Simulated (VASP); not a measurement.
Energy against volume of Ta (bcc). Computed with PW91 GGA, VASP's PBE PAW potentials (set 64) (plane waves; VASP).

| V (Å³/atom) | E (eV/atom) |
|---|---|
| 17.251 | -11.69090 |
| 17.801 | -11.72331 |
| 18.352 | -11.73212 |
| 18.903 | -11.72074 |
| 19.453 | -11.69240 |

Q: Fit a third-order Birch-Murnaghan equation of state.

A: 
```json
{
  "volume_per_atom": "18.30 Å³/atom",
  "bulk_modulus": "197 GPa",
  "pressure_derivative_of_the_bulk_modulus": "4.46",
  "lattice_constant_a": "0.3320 nm"
}
```

Measured: bulk modulus 198 GPa at 0 K (computed value off by -0.6 %), as given by H. Levämäki et al., Physical Review B (2014), arXiv:1402.3671 [corrected for temperature and zero-point phonon effects]; a 3.299 Å at 0 K (computed value off by +0.6 %), as given by Daniel Mejia-Rodriguez et al., Physical Review B (2018), arXiv:1807.09216 [static lattice: zero-point anharmonic expansion removed].

The compound is Ta in the bcc structure. It was relaxed first.
